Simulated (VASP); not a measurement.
# CsLuS2 (P6_3/mmc) in VASP: single point with PBEsol+D3(BJ)

Aim: the single point of CsLuS2 with PBEsol+D3(BJ).

Everything below comes from runs of VASP 6.6.1. Logs are shortened: lines on timing, memory, paths and dates and some standing lists are left out, and cuts for length are marked.

## (1) The cell of the first run

It takes space group P6_3/mmc (No. 194, hexagonal). Conventional cell: a = 3.989 Å, b = 3.989 Å, c = 16.057 Å, α = 90.00°, β = 90.00°, γ = 120.00°. Cs (site symmetry -6m2) has 6 S at 3.46 Å and 6 Cs at 3.99 Å and 6 Lu at 4.63 Å within 4.7 Å. Lu (site symmetry -3m) has 6 S at 2.71 Å within 3.6 Å. Within 3.7 Å of S (site symmetry 3m) lie 3 Lu at 2.71 Å and 3 Cs at 3.46 Å and 3 S at 3.67 Å.

## (2) Single point, PBEsol+D3(BJ)

POSCAR

```
CsLuS2
1.0
    3.9892120000      0.0000000000      0.0000000000
   -1.9946060000      3.4547590000      0.0000000000
    0.0000000000      0.0000000000     16.0565760000
Cs Lu S
2 2 4
Direct
    0.3333333333      0.6666666667      0.2500000000
    0.6666666667      0.3333333333      0.7500000000
    0.0000000000      0.0000000000      0.5000000000
    0.0000000000      0.0000000000      0.0000000000
    0.3333333333      0.6666666667      0.9108820000
    0.6666666667      0.3333333333      0.0891180000
    0.6666666667      0.3333333333      0.4108820000
    0.3333333333      0.6666666667      0.5891180000
```

INCAR.step1

```
ALGO = Normal ; EDIFF = 1E-6
ENCUT = 520 ; GGA = PS
GGA_COMPAT = False ; ISIF = 2
ISMEAR = 0 ; IVDW = 12
LASPH = True ; LCHARG = True
LORBIT = 11 ; LREAL = False
LWAVE = False ; NBANDS = 56
NEDOS = 2001 ; NELM = 120
PREC = Accurate ; SIGMA = 0.01
```

KPOINTS.step1

```
k-points
0
Gamma
  4 4 1
```

INCAR.step2

```
ALGO = Normal ; EDIFF = 1E-6
ENCUT = 520 ; GGA = PS
GGA_COMPAT = False ; ICHARG = 11
ISIF = 2 ; ISMEAR = 0
IVDW = 12 ; LASPH = True
LCHARG = False ; LORBIT = 10
LREAL = False ; LWAVE = False
NBANDS = 56 ; NEDOS = 2001
NELM = 120 ; PREC = Accurate
SIGMA = 0.01
```

KPOINTS.step2

```
k-points
0
Gamma
  6 6 1
```

Potentials or basis: VASP PAW PBE potentials, release 64 (Cs_sv, Lu, S).

The run is started by

```console
$ cat potpaw_PBE.64/Cs_sv/POTCAR potpaw_PBE.64/Lu/POTCAR potpaw_PBE.64/S/POTCAR > POTCAR
$ cp INCAR.step1 INCAR
$ cp KPOINTS.step1 KPOINTS
$ mpirun -np 1 vasp_std > vasp.out
$ cp INCAR.step2 INCAR
$ cp KPOINTS.step2 KPOINTS
$ mpirun -np 1 vasp_std > vasp.out
```

OUTCAR:

```text
EDIFF = 1E-6
   ENCUT = 520
   GGA = PS
   ICHARG = 11
   ISIF = 2
   ISMEAR = 0
   IVDW = 12
   LASPH = True
   LORBIT = 10
   LREAL = False
   NELM = 120
   PREC = Accurate
 IVDW          = 12

 ion  position               nearest neighbor table
   1  0.333  0.667  0.250-
   2  0.667  0.333  0.750-
   3  0.000  0.000  0.500-   7 2.71   8 2.71   7 2.71   8 2.71   7 2.71   8 2.71
   4  0.000  0.000  0.000-   5 2.71   6 2.71   6 2.71   5 2.71   6 2.71   5 2.71
   5  0.333  0.667  0.911-   4 2.71   4 2.71   4 2.71
   6  0.667  0.333  0.089-   4 2.71   4 2.71   4 2.71
   7  0.667  0.333  0.411-   3 2.71   3 2.71   3 2.71
   8  0.333  0.667  0.589-   3 2.71   3 2.71   3 2.71

  LATTYP: Found a hexagonal cell.
 ALAT       =     3.9892120000
 C/A-ratio  =     4.0249994234

  Lattice vectors:

 A1 = (   3.9892120000,   0.0000000000,   0.0000000000)
 A2 = (  -1.9946060000,   3.4547590000,   0.0000000000)
 A3 = (   0.0000000000,   0.0000000000,  16.0565760000)

Analysis of symmetry for initial positions (statically):
=====================================================================
 Subroutine PRICEL returns:
 Original cell was already a primitive cell.

 Routine SETGRP: Setting up the symmetry group for a
 hexagonal supercell.

 Subroutine GETGRP returns: Found 24 space group operations
 (whereof 12 operations were pure point group operations)
 out of a pool of 24 trial point group operations.

The static configuration has the point symmetry D_3d.
 The point group associated with its full space group is D_6h.

Analysis of symmetry for dynamics (positions and initial velocities):
=====================================================================
 Subroutine PRICEL returns:
 Original cell was already a primitive cell.

 Routine SETGRP: Setting up the symmetry group for a
 hexagonal supercell.

 Subroutine GETGRP returns: Found 24 space group operations
 (whereof 12 operations were pure point group operations)
 out of a pool of 24 trial point group operations.

The dynamic configuration has the point symmetry D_3d.
 The point group associated with its full space group is D_6h.

 Subroutine INISYM returns: Found 24 space group operations
 (whereof 12 operations are pure point group operations),
 and found     1 'primitive' translations

----------------------------------------------------------------------------------------

                                     Primitive cell

  volume of cell :     221.2880

  direct lattice vectors                    reciprocal lattice vectors
     3.989212000  0.000000000  0.000000000     0.250676073  0.144727896  0.000000000
    -1.994606000  3.454759000  0.000000000     0.000000000  0.289455791  0.000000000
     0.000000000  0.000000000 16.056576000     0.000000000  0.000000000  0.062279779

  length of vectors
     3.989212000  3.989212058 16.056576000     0.289455795  0.289455791  0.062279779

  position of ions in fractional coordinates (direct lattice)
     0.333333333  0.666666667  0.250000000
     0.666666667  0.333333333  0.750000000
     0.000000000  0.000000000  0.500000000
     0.000000000  0.000000000  0.000000000
     0.333333333  0.666666667  0.910882000
     0.666666667  0.333333333  0.089118000
     0.666666667  0.333333333  0.410882000
     0.333333333  0.666666667  0.589118000

  ion indices of the primitive-cell ions
   primitive index   ion index
                 1           1
                 2           2
                 3           3
                 4           4
                 5           5
                 6           6
                 7           7
                 8           8

----------------------------------------------------------------------------------------

 KPOINTS: k-points

Automatic generation of k-mesh.
 Grid dimensions read from file:
 generate k-points for:    6    6    1

 Generating k-lattice:

  Cartesian coordinates                     Fractional coordinates (reciprocal lattice)
     0.041779346  0.024121316  0.000000000     0.166666667  0.000000000  0.000000000
     0.000000000  0.048242632  0.000000000     0.000000000  0.166666667  0.000000000
     0.000000000  0.000000000  0.062279779     0.000000000  0.000000000  1.000000000

  Length of vectors
     0.048242633  0.048242632  0.062279779

  Shift w.r.t. Gamma in fractional coordinates (k-lattice)
     0.000000000  0.000000000  0.000000000

 Subroutine IBZKPT returns following result:
 ===========================================

 Found      7 irreducible k-points:

 Following reciprocal coordinates:
            Coordinates               Weight
  0.000000  0.000000  0.000000      1.000000
  0.166667  0.000000  0.000000      6.000000
  0.333333 -0.000000  0.000000      6.000000
  0.500000  0.000000  0.000000      3.000000
  0.166667  0.166667  0.000000      6.000000
  0.333333  0.166667  0.000000     12.000000
  0.333333  0.333333  0.000000      2.000000
   k-points           NKPTS =      7   k-points in BZ     NKDIM =      7   number of bands    NBANDS=     56
   number of dos      NEDOS =   2001   number of ions     NIONS =      8
   total plane-waves  NPLWV = 108000
   dimension x,y,z NGX =    30 NGY =   30 NGZ =  120
   dimension x,y,z NGXF=    60 NGYF=   60 NGZF=  240
   ions per type =               2   2   4
   NGX,Y,Z   is equivalent  to a cutoff of  12.50, 12.50, 12.42 a.u.
   NGXF,Y,Z  is equivalent  to a cutoff of  25.00, 25.00, 24.85 a.u.
 SYSTEM =  unknown system
   PREC   = accura    normal or accurate (medium, high low for compatibility)
   ISTART =      0    job   : 0-new  1-cont  2-samecut
   ICHARG =     11    charge: 1-file 2-atom 10-const
   ISPIN  =      1    spin polarized calculation?
   LNONCOLLINEAR =      F non collinear calculations
   LSORBIT =      F    spin-orbit coupling
   LASPH  =      T    aspherical Exc in radial PAW
   ENCUT  =  520.0 eV  38.22 Ry    6.18 a.u.   7.42  7.42 29.85*2*pi/ulx,y,z
   NELM   =    120;   NELMIN=  2; NELMDL=  0     # of ELM steps
   EDIFF  = 0.1E-05   stopping-criterion for ELM
   LREAL  =      F    real-space projection
   EDIFFG = 0.1E-04   stopping-criterion for IOM
   NSW    =      0    number of steps for IOM
   IBRION =     -1    ionic relax: 0-MD 1-quasi-New 2-CG
   NFREE  =      0    steps in history (QN), initial steepest desc. (CG)
   ISIF   =      2    stress and relaxation
   ISYM   =      2    0-nonsym 1-usesym 2-fastsym
   POTIM  = 0.5000    time-step for ionic-motion
   TEBEG  =    0.0;   TEEND  =   0.0 temperature during run
   PSTRESS=    0.0 pullay stress
   NELECT =      92.0000    total number of electrons
   NUPDOWN=      -1.0000    fix difference up-down
   EMIN   =  10.00;   EMAX   =-10.00  energy-range for DOS
   EFERMI =   0.00;   METHOD = LEGACY
   ISMEAR =     0;   SIGMA  =   0.01  broadening in eV -4-tet -1-fermi 0-gaus
   EFERMI_NEDOS =   21; number of points for ismear=-14 and -15
   IALGO  =     38    algorithm
   IMIX   =      4    mixing-type and parameters
     AMIX     =   0.40;   BMIX     =  1.00
     AMIX_MAG =   1.60;   BMIX_MAG =  1.00
  volume/ion in A,a.u.               =      27.66       186.67
  Fermi-wavevector in a.u.,A,eV,Ry     =   1.221851  2.308963 20.312400  1.492919
  Thomas-Fermi vector in A             =   2.357018
   LORBIT       =     10    0 simple, 1 ext, 2 COOP (PROOUT), +10 PAW based schemes
   GGA     = PS    functional components
   LHFCALC =     F    Hartree Fock is set to
   AEXX    =    0.0000 exact exchange contribution
   IVDW    =    12    specifies the selected vdW correction
   LEPSILON=     F    determine dielectric tensor
   LRPA    =     F    only Hartree local field effects (RPA)
 non-spin polarized calculation
 Gauss-broadening in eV      SIGMA  =   0.01
  energy-cutoff  :      520.00
  volume of cell :      221.29
 maximum number of plane-waves:      5983
 NGX is ok and might be reduce to    30

 number of electron      92.0000037 magnetization

 Free energy of the ion-electron system (eV)
  ---------------------------------------------------
  ext. energy  EPLUGINS =         0.00000000
  ---------------------------------------------------
  free energy    TOTEN  =       -43.95852972 eV

  energy without entropy =      -43.95852972  energy(sigma->0) =      -43.95852972

 E-fermi :   2.2373     XC(G=0):  -9.5701

 val. band max:        2.1886290838   @ k =   0.0000   0.0000   0.0000
 cond. band min:       4.1455769250   @ k =   0.5000   0.0000   0.0000
 fundamental gap:      1.9569478412
 Fermi energy:         2.2372799264

 k-point     1 :       0.0000    0.0000    0.0000
  band No.  band energies     occupation
      1     -52.7726      2.00000
      2     -52.7726      2.00000
      3     -23.5082      2.00000
      4     -23.5082      2.00000
      5     -23.3909      2.00000
      6     -23.3909      2.00000
[... 48 lines left out ...]
     55       7.2393      0.00000
     56       7.6097      0.00000

 k-point     2 :       0.1667    0.0000    0.0000
  band No.  band energies     occupation
      1     -52.7719      2.00000
      2     -52.7719      2.00000
      3     -23.5021      2.00000
      4     -23.5021      2.00000
      5     -23.4213      2.00000
      6     -23.4213      2.00000
[... 48 lines left out ...]
     55       6.7125      0.00000
     56       7.4542      0.00000
[... 234 lines left out ...]
     55       7.7333      0.00000
     56       8.0753      0.00000

 k-point     7 :       0.3333    0.3333    0.0000
  band No.  band energies     occupation
      1     -52.7696      2.00000
      2     -52.7695      2.00000
      3     -23.4805      2.00000
      4     -23.4805      2.00000
      5     -23.4733      2.00000
      6     -23.4733      2.00000
[... 48 lines left out ...]
     55       7.9714      0.00000
     56       8.0946      0.00000

------------------------ aborting loop because EDIFF is reached ----------------------------------------

 Edisp (eV)   -2.43472

 E8    (eV) :    -1.7235

  FORCE on cell =-STRESS in cart. coord.  units (eV):
  Direction    XX          YY          ZZ          XY          YZ          ZX
  --------------------------------------------------------------------------------------
  -------------------------------------------------------------------------------------
  Total      -5.21189    -5.21189    -6.06181     0.00000    -0.00000     0.00000
  in kB     -37.73529   -37.73530   -43.88890     0.00000    -0.00000     0.00000
  external pressure =      -39.79 kB  Pullay stress =        0.00 kB

 VOLUME and BASIS-vectors are now :
 -----------------------------------------------------------------------------
  energy-cutoff  :      520.00
  volume of cell :      221.29
      direct lattice vectors                 reciprocal lattice vectors
     3.989212000  0.000000000  0.000000000     0.250676073  0.144727896  0.000000000
    -1.994606000  3.454759000  0.000000000     0.000000000  0.289455791  0.000000000
     0.000000000  0.000000000 16.056576000     0.000000000  0.000000000  0.062279779

 POSITION                                       TOTAL-FORCE (eV/Angst)
 -----------------------------------------------------------------------------------
     -0.00000      2.30317      4.01414         0.000000     -0.000000     -0.000000
      1.99461      1.15159     12.04243        -0.000000      0.000000     -0.000000
      0.00000      0.00000      8.02829         0.000000      0.000000     -0.000000
      0.00000      0.00000      0.00000         0.000000      0.000000     -0.000000
     -0.00000      2.30317     14.62565        -0.000000     -0.000000     -0.044253
      1.99461      1.15159      1.43093         0.000000      0.000000      0.044253
      1.99461      1.15159      6.59736         0.000000     -0.000000     -0.044253
     -0.00000      2.30317      9.45922        -0.000000     -0.000000      0.044253
 -----------------------------------------------------------------------------------
    total drift:                               -0.000000      0.000000     -0.000000

  FREE ENERGIE OF THE ION-ELECTRON SYSTEM (eV)
  ---------------------------------------------------
  free  energy   TOTEN  =       -46.3932500621 eV

  energy  without entropy=      -46.3932500621  energy(sigma->0) =      -46.39325006

 total charge

# of ion       s       p       d       f       tot
--------------------------------------------------
    1        1.847   4.679   0.055   0.000   6.581
    2        1.847   4.679   0.055   0.000   6.581
    3        2.227   6.093   0.760  14.025  23.105
    4        2.227   6.093   0.760  14.025  23.105
    5        1.314   2.431   0.000   0.000   3.745
    6        1.314   2.431   0.000   0.000   3.745
    7        1.314   2.431   0.000   0.000   3.745
    8        1.314   2.431   0.000   0.000   3.745
--------------------------------------------------
tot         13.403  31.269   1.629  28.050  74.351
```

Run time: 3.3 min. Hardware: 1 thread of Intel Xeon 8481C, shared host; peak memory 0.35 GiB.

Results:

```
Valence electrons inside the program's atomic spheres : Cs 6.58; Lu 23.11; S 3.75
Dispersion energy per atom                            : -0.304 eV
```

Levels at points of the mesh, in eV from the valence-band top:
| k point | band 44 | band 45 | band 46 | band 47 | band 48 | band 49 |
| --- | --- | --- | --- | --- | --- | --- |
| (0.00, 0.00, 0.00) | 0.00 | 0.00 | 0.00 | 2.66 | 3.06 | 3.49 |
| (0.50, 0.00, 0.00) | -0.92 | -0.79 | -0.77 | 1.96 | 2.67 | 3.24 |

Caveat: the k points lie up to 0.45 Å⁻¹ apart; three body term missing; the PAW data sets were made with another functional, which shifts forces and pressure a little; spin-orbit coupling is left out, which moves the levels of the heavy elements.
